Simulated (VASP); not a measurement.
# K2CO3 (C2/c) in VASP: electric field gradients with PBE

Aim: the electric field gradients of K2CO3 with PBE.

Program: VASP 6.6.1. These are calculated values, not measurements. Logs are shortened: lines on timing, memory, paths and dates and some standing lists are left out, and cuts for length are marked.

## (1) Starting point

It takes space group C2/c (No. 15, monoclinic). Conventional cell: a = 5.675 Å, b = 9.920 Å, c = 7.018 Å, α = 90.00°, β = 96.80°, γ = 90.00°. K (site symmetry 2) is surrounded by 8 O at 2.86 to 3.28 Å and 2 C at 3.29 Å. Around K (site symmetry -1) lie 6 O at 2.62 to 2.78 Å. Around C (site symmetry 2) lie 3 O at 1.30 Å. O (site symmetry 2) has 1 C at 1.30 Å as nearest neighbours. O (site symmetry 1) has 1 C at 1.30 Å as nearest neighbours.

The cell comes from a database or a generator and needn't be the stable form of this composition.

## (2) Electric field gradients, PBE

INCAR

```
SYSTEM = K2CO3
PREC = Accurate
ENCUT = 520
EDIFF = 1E-8
ISMEAR = -1
SIGMA = 0.005
LREAL = .False.
LASPH = .True.
NELM = 100
ALGO = Fast
ISIF = 2
LWAVE = .False.
LCHARG = .False.
GGA = PE
LEFG = .True.
NBANDS = 52
```

KPOINTS

```
regular mesh
0
Gamma
  5 5 4
  0 0 0
```

POSCAR

```
K2CO3
1.0
    2.8375000000     -4.9600000000      0.0000000000
    2.8375000000      4.9600000000      0.0000000000
   -0.8309590496      0.0000000000      6.9686319359
K C O
4 2 6
Direct
    0.6653683135      0.3346316865      0.2500000000
    0.3346316865      0.6653683135      0.7500000000
    0.0000000000      0.0000000000      0.5000000000
    0.0000000000      0.0000000000      0.0000000000
    0.6670949920      0.3329050080      0.7500000000
    0.3329050080      0.6670949920      0.2500000000
    0.7980935025      0.2019064975      0.7500000000
    0.2019064975      0.7980935025      0.2500000000
    0.7847620636      0.5812512500      0.7026913685
    0.4187487500      0.2152379364      0.7973086315
    0.2152379364      0.4187487500      0.2973086315
    0.5812512500      0.7847620636      0.2026913685
```

Potentials or basis: VASP PAW PBE potentials, release 64 (K_sv, C, O).

Command:

```sh
cat potpaw_PBE.64/K_sv/POTCAR potpaw_PBE.64/C/POTCAR potpaw_PBE.64/O/POTCAR > POTCAR
mpirun -np 1 vasp_std > vasp.out
```

OUTCAR:

```text
SYSTEM = K2CO3
   PREC = Accurate
   ENCUT = 520
   EDIFF = 1E-8
   ISMEAR = -1
   LREAL = .False.
   LASPH = .True.
   NELM = 100
   ISIF = 2
   GGA = PE

 ion  position               nearest neighbor table
   1  0.665  0.335  0.250-   8 2.86   8 2.86  12 2.88  11 2.88   3 3.56   4 3.56   3 3.75   4 3.75

   2  0.335  0.665  0.750-   7 2.86   7 2.86  10 2.88   9 2.88   3 3.56   4 3.56   3 3.75   4 3.75

   3  0.000  0.000  0.500-   9 2.62  11 2.62   7 2.66   8 2.66  10 2.78  12 2.78   4 3.51   4 3.51
                             2 3.56   1 3.56   2 3.75   1 3.75
   4  0.000  0.000  0.000-  10 2.62  12 2.62   7 2.66   8 2.66  11 2.78   9 2.78   3 3.51   3 3.51
                             1 3.56   2 3.56   2 3.75   1 3.75
   5  0.667  0.333  0.750-   7 1.30   9 1.30  10 1.30
   6  0.333  0.667  0.250-   8 1.30  11 1.30  12 1.30
   7  0.798  0.202  0.750-   5 1.30   4 2.66   3 2.66   2 2.86   2 2.86
   8  0.202  0.798  0.250-   6 1.30   4 2.66   3 2.66   1 2.86   1 2.86
   9  0.785  0.581  0.703-   5 1.30   3 2.62   4 2.78   2 2.88
  10  0.419  0.215  0.797-   5 1.30   4 2.62   3 2.78   2 2.88
  11  0.215  0.419  0.297-   6 1.30   3 2.62   4 2.78   1 2.88
  12  0.581  0.785  0.203-   6 1.30   4 2.62   3 2.78   1 2.88

  LATTYP: Found a base centered monoclinic cell.
 ALAT       =     5.6750000000
 B/A-ratio  =     1.7480176211
 C/A-ratio  =     1.2366519824
 COS(beta)  =    -0.1184039683

  Lattice vectors:

 A1 = (   2.8375000000,  -4.9600000000,   0.0000000000)
 A2 = (   2.8375000000,   4.9600000000,   0.0000000000)
 A3 = (  -0.8309590496,   0.0000000000,   6.9686319359)

Analysis of symmetry for initial positions (statically):
=====================================================================
 Subroutine PRICEL returns:
 Original cell was already a primitive cell.

 Routine SETGRP: Setting up the symmetry group for a
 base centered monoclinic supercell.

 Subroutine GETGRP returns: Found  4 space group operations
 (whereof  2 operations were pure point group operations)
 out of a pool of  4 trial point group operations.

The static configuration has the point symmetry S_2 .
 The point group associated with its full space group is C_2h.

Analysis of symmetry for dynamics (positions and initial velocities):
=====================================================================
 Subroutine PRICEL returns:
 Original cell was already a primitive cell.

 Routine SETGRP: Setting up the symmetry group for a
 base centered monoclinic supercell.

 Subroutine GETGRP returns: Found  4 space group operations
 (whereof  2 operations were pure point group operations)
 out of a pool of  4 trial point group operations.

The dynamic configuration has the point symmetry S_2 .
 The point group associated with its full space group is C_2h.

 Subroutine INISYM returns: Found  4 space group operations
 (whereof  2 operations are pure point group operations),
 and found     1 'primitive' translations

----------------------------------------------------------------------------------------

                                     Primitive cell

  volume of cell :     196.1531

  direct lattice vectors                    reciprocal lattice vectors
     2.837500000 -4.960000000  0.000000000     0.176211454 -0.100806452  0.021011944
     2.837500000  4.960000000  0.000000000     0.176211454  0.100806452  0.021011944
    -0.830959050  0.000000000  6.968631936     0.000000000  0.000000000  0.143500189

  length of vectors
     5.714280904  5.714280904  7.018000000     0.204092917  0.204092917  0.143500189

  position of ions in fractional coordinates (direct lattice)
     0.665368313  0.334631687  0.250000000
     0.334631687  0.665368313  0.750000000
     0.000000000  0.000000000  0.500000000
     0.000000000  0.000000000  0.000000000
     0.667094992  0.332905008  0.750000000
     0.332905008  0.667094992  0.250000000
     0.798093503  0.201906497  0.750000000
     0.201906497  0.798093503  0.250000000
     0.784762064  0.581251250  0.702691368
     0.418748750  0.215237936  0.797308632
     0.215237936  0.418748750  0.297308632
     0.581251250  0.784762064  0.202691368

[... 114 lines left out ...]
   IVDW    =     0    specifies the selected vdW correction
   LEPSILON=     F    determine dielectric tensor
   LRPA    =     F    only Hartree local field effects (RPA)
 non-spin polarized calculation
 RMM-DIIS sequential band-by-band and
  energy-cutoff  :      520.00
  volume of cell :      196.15
 maximum number of plane-waves:      5307
   NGX = 21   NGY = 21   NGZ = 27

 number of electron      80.0000030 magnetization

 Free energy of the ion-electron system (eV)
  ---------------------------------------------------
  ext. energy  EPLUGINS =         0.00000000
  ---------------------------------------------------
  free energy    TOTEN  =       -73.61347159 eV

  energy without entropy =      -73.61347159  energy(sigma->0) =      -73.61347159

 E-fermi :   0.2758     XC(G=0):  -8.5856

 val. band max:        0.1432510661   @ k =   0.0000   0.0000   0.0000
 cond. band min:       3.8111181861   @ k =   0.0000   0.0000   0.0000
 fundamental gap:      3.6678671200
 Fermi energy:         0.2757851208

 k-point     1 :       0.0000    0.0000    0.0000
  band No.  band energies     occupation
      1     -28.6516      2.00000
      2     -28.6410      2.00000
      3     -28.2793      2.00000
      4     -28.2284      2.00000
      5     -21.3876      2.00000
      6     -21.3857      2.00000
[... 1309 lines left out ...]
     51       8.2170      0.00000
     52       8.5709      0.00000

 [... further k-points ...]

------------------------ aborting loop because EDIFF is reached ----------------------------------------

  FORCE on cell =-STRESS in cart. coord.  units (eV):
  Direction    XX          YY          ZZ          XY          YZ          ZX
  --------------------------------------------------------------------------------------
  -------------------------------------------------------------------------------------
  Total        2.1902809      2.6320765      0.6638388      0.0000000      0.0000000     -0.9813575
  in kB       17.8902051     21.4987900      5.4222326      0.0000000      0.0000000     -8.0157244
  external PRESSURE =      14.9370759 kB  Pullay stress =       0.0000000 kB

 VOLUME and BASIS-vectors are now :
 -----------------------------------------------------------------------------
  energy-cutoff  :      520.00
  volume of cell :      196.15
      direct lattice vectors                 reciprocal lattice vectors
     2.837500000 -4.960000000  0.000000000     0.176211454 -0.100806452  0.021011944
     2.837500000  4.960000000  0.000000000     0.176211454  0.100806452  0.021011944
    -0.830959050  0.000000000  6.968631936     0.000000000  0.000000000  0.143500189

 POSITION                                       TOTAL-FORCE (eV/Angst)
 -----------------------------------------------------------------------------------
      2.62976     -1.64045      1.74216        -0.000000      0.001218      0.000000
      2.21428      1.64045      5.22647         0.000000     -0.001218      0.000000
     -0.41548      0.00000      3.48432         0.000000      0.000000      0.000000
      0.00000      0.00000      0.00000        -0.000000      0.000000      0.000000
      2.21428     -1.65758      5.22647        -0.000000      0.005919      0.000000
      2.62976      1.65758      1.74216        -0.000000     -0.005919      0.000000
      2.21428     -2.95709      5.22647        -0.000000     -0.236611      0.000000
      2.62976      2.95709      1.74216         0.000000      0.236611      0.000000
      3.29216     -1.00941      4.89680         0.191996      0.116314     -0.061528
      1.13641     -1.00941      5.55615        -0.191996      0.116314      0.061528
      1.55189      1.00941      2.07183        -0.191996     -0.116314      0.061528
      3.70763      1.00941      1.41248         0.191996     -0.116314     -0.061528
 -----------------------------------------------------------------------------------
    total drift:                                0.000000      0.000000     -0.000000

  FREE ENERGIE OF THE ION-ELECTRON SYSTEM (eV)
  ---------------------------------------------------
  free  energy   TOTEN  =       -73.6134715924 eV

  energy  without entropy=      -73.6134715924  energy(sigma->0) =      -73.61347159

 Electric field gradients (V/A^2)
---------------------------------------------------------------------
 ion       V_xx      V_yy      V_zz      V_xy      V_xz      V_yz
---------------------------------------------------------------------
   1     -18.964   -16.605    35.569    -0.000    -4.573     0.000
   2     -18.964   -16.605    35.569    -0.000    -4.573     0.000
   3       4.311     2.443    -6.755    -6.862     8.718    -4.882
   4       4.311     2.443    -6.755     6.862     8.718     4.882
   5     -13.362   -17.859    31.220     0.000    15.027    -0.000
   6     -13.362   -17.859    31.220     0.000    15.027    -0.000
   7    -107.700   115.734    -8.034     0.000    36.456     0.000
   8    -107.700   115.734    -8.034    -0.000    36.456     0.000
   9      53.625   -61.148     7.523    96.624   -14.889   -30.305
  10      53.625   -61.148     7.523   -96.624   -14.889    30.305
  11      53.625   -61.148     7.523    96.624   -14.889   -30.305
  12      53.625   -61.148     7.523   -96.624   -14.889    30.305
---------------------------------------------------------------------

 Electric field gradients after diagonalization (V/A^2)
 (convention: |V_zz| > |V_xx| > |V_yy|)
----------------------------------------------------------------------
 ion       V_xx      V_yy      V_zz     asymmetry (V_yy - V_xx)/ V_zz
----------------------------------------------------------------------
   1     -19.345   -16.605    35.950       0.076
   2     -19.345   -16.605    35.950       0.076
   3     -11.636    -3.153    14.789       0.574
   4     -11.636    -3.153    14.789       0.574
   5     -17.954   -17.859    35.813       0.003
   6     -17.954   -17.859    35.813       0.003
   7     115.734     3.878  -119.612       0.935
   8     115.734     3.878  -119.612       0.935
   9     115.921     3.144  -119.065       0.947
  10     115.921     3.144  -119.065       0.947
  11     115.921     3.144  -119.065       0.947
  12     115.921     3.144  -119.065       0.947
----------------------------------------------------------------------

           NMR quadrupolar parameters

 Cq : quadrupolar parameter    Cq=e*Q*V_zz/h
 eta: asymmetry parameters     (V_yy - V_xx)/ V_zz
 Q  : nuclear electric quadrupole moment in mb (millibarn)
----------------------------------------------------------------------
 ion       Cq(MHz)       eta       Q (mb)
----------------------------------------------------------------------
   1       0.087       0.076       1.000
   2       0.087       0.076       1.000
   3       0.036       0.574       1.000
   4       0.036       0.574       1.000
   5       0.087       0.003       1.000
   6       0.087       0.003       1.000
   7      -0.289       0.935       1.000
   8      -0.289       0.935       1.000
   9      -0.288       0.947       1.000
  10      -0.288       0.947       1.000
  11      -0.288       0.947       1.000
  12      -0.288       0.947       1.000
----------------------------------------------------------------------
```

It took 16 min on 1 thread of Intel Xeon Platinum 8488C (Sapphire Rapids), shared host; peak memory 0.47 GiB.

Results:

| Property | Result |
| --- | --- |
| Free energy | -73.6135 eV |
| Pressure | 1.5 GPa |
| Largest force | 0.237 eV/Å |
| Band gap on the k mesh | 3.67 eV, direct |

Forces in eV/Å, atoms in the order of the input:
```
K    0.000  0.001  0.000
K    0.000 -0.001  0.000
K    0.000  0.000  0.000
K    0.000  0.000  0.000
C    0.000  0.006  0.000
C    0.000 -0.006  0.000
O    0.000 -0.237  0.000
O    0.000  0.237  0.000
O    0.192  0.116 -0.062
O   -0.192  0.116  0.062
O   -0.192 -0.116  0.062
O    0.192 -0.116 -0.062
```

Stress tensor (GPa, compression positive):
```
 1.79  0.00 -0.80
 0.00  2.15  0.00
-0.80  0.00  0.54
```

Levels at points of the mesh, in eV from the valence-band top:
```csv
k point,band 38,band 39,band 40,band 41,band 42,band 43
"(0.00, 0.00, 0.00)",-1.42,-0.02,0.00,3.67,5.32,5.69
"(0.00, 0.00, 0.50)",-1.45,-0.01,-0.01,4.81,4.81,5.65
```

Electric field gradients, principal values (V/Å²):
```tsv
atom	Vxx	Vyy	Vzz
1 K	-16.605	-19.345	35.950
2 K	-16.605	-19.345	35.950
3 K	-3.153	-11.636	14.789
4 K	-3.153	-11.636	14.789
5 C	-17.859	-17.954	35.813
6 C	-17.859	-17.954	35.813
7 O	3.878	115.734	-119.612
8 O	3.878	115.734	-119.612
9 O	3.144	115.921	-119.065
10 O	3.144	115.921	-119.065
11 O	3.144	115.921	-119.065
12 O	3.144	115.921	-119.065
```

Caveat: an odd mesh through Γ misses points on the zone boundary, where band edges often lie.
